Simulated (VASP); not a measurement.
# Settings for InSe: self-consistent run

InSe, sheet, 4 atoms in the cell. AM05; PAW potentials In_d, Se (PBE set). VASP 6.6.1.

Wanted: energy within 1 meV/atom.

What the run is for: comparing ways to reach the ground state; Accuracy asked: standard.

POSCAR:
```
InSe
1.0
    4.0500000000      0.0000000000      0.0000000000
    6.0750000000      3.5074028853      0.0000000000
    0.0000000000      0.0000000000     21.0112800000
In Se
2 2
Direct
    0.0000000000      0.0000000000      0.4250645368
    0.0000000000      0.0000000000      0.5749354632
    0.0000000002      0.3333333332      0.3807478650
    0.0000000002      0.3333333332      0.6192521350
```

## Way to the ground state (with a PBE run first, the time holds both)

| Way to the ground state (with a PBE run first, the time holds both) | Energy less reference (meV/atom) | Time (s) |
|---|---|---|
| plain run (ALGO Normal) | crashed | 351 |
| PBE orbitals, then all bands at once (ALGO All, ISEARCH 1) | crashed | 110 |
| PBE orbitals, then ALGO Normal | no result | 602 |
| ALGO Fast | no result | 808 |
| all bands at once from scratch | 0.0 | 234 |
| PBE orbitals, then damped steps (TIME 0.2) | 0.0 | 293 |
| PBE orbitals, then damped steps (TIME 0.5) | 0.0 | 229 |
| linear mixing | no result | 430 |
| slow linear mixing | crashed | 335 |
| more empty bands | crashed | 522 |

VASP's message at the runs that stop: EDDAV: Call to ZHEGV failed. Returncode = 10 2 16.

VASP's message at the runs that stop: EDWAV: internal error, the gradient is not orthogonal 4 1 1.769e-4 If you are not a developer, you should not encounter this problem. Please submit a bug report.

## Question

For each series: keep the first row unless others stay within the tolerance and take at least 30 % less time, and then take the fastest.

## Answer

- Way to the ground state (with a PBE run first, the time holds both): PBE orbitals, then damped steps (TIME 0.5)

## The input

INCAR.step1:
```
  LDIPOL = True
  IDIPOL = 3
  DIPOL = 0.5 0.5 0.500
  ISMEAR = 0
  SIGMA = 0.03
  LWAVE = True
  LCHARG = True
  ISIF = 0
  NELM = 100
  ALGO = Normal
  PREC = Accurate
  LASPH = True
  LREAL = False
  EDIFF = 1E-5
  GGA_COMPAT = False
  ENCUT = 400
  EFERMI = MIDGAP
  NELMDL = -8
  GGA = PE
```

INCAR.step2, as INCAR.step1 but for:
```
- LWAVE = True
- LCHARG = True
- ALGO = Normal
- EDIFF = 1E-5
- GGA = PE
+ GGA = AM
+ LWAVE = False
+ LCHARG = False
+ ALGO = Damped
+ EDIFF = 1E-6
+ ISTART = 1
+ TIME = 0.5
```

KPOINTS:
```
k-points
0
Gamma
  8 8 1
```

Commands (each step's output is kept before the next begins):
```
cat potpaw_PBE.64/In_d/POTCAR potpaw_PBE.64/Se/POTCAR > POTCAR
cp INCAR.step1 INCAR
mpirun -np 1 vasp_std > vasp.out
cp INCAR.step2 INCAR
mpirun -np 1 vasp_std > vasp.out
```

The chosen input took VASP 6.6.1 229 s on 1 core (Intel Xeon 6975P-C (Granite Rapids)), a shared host.
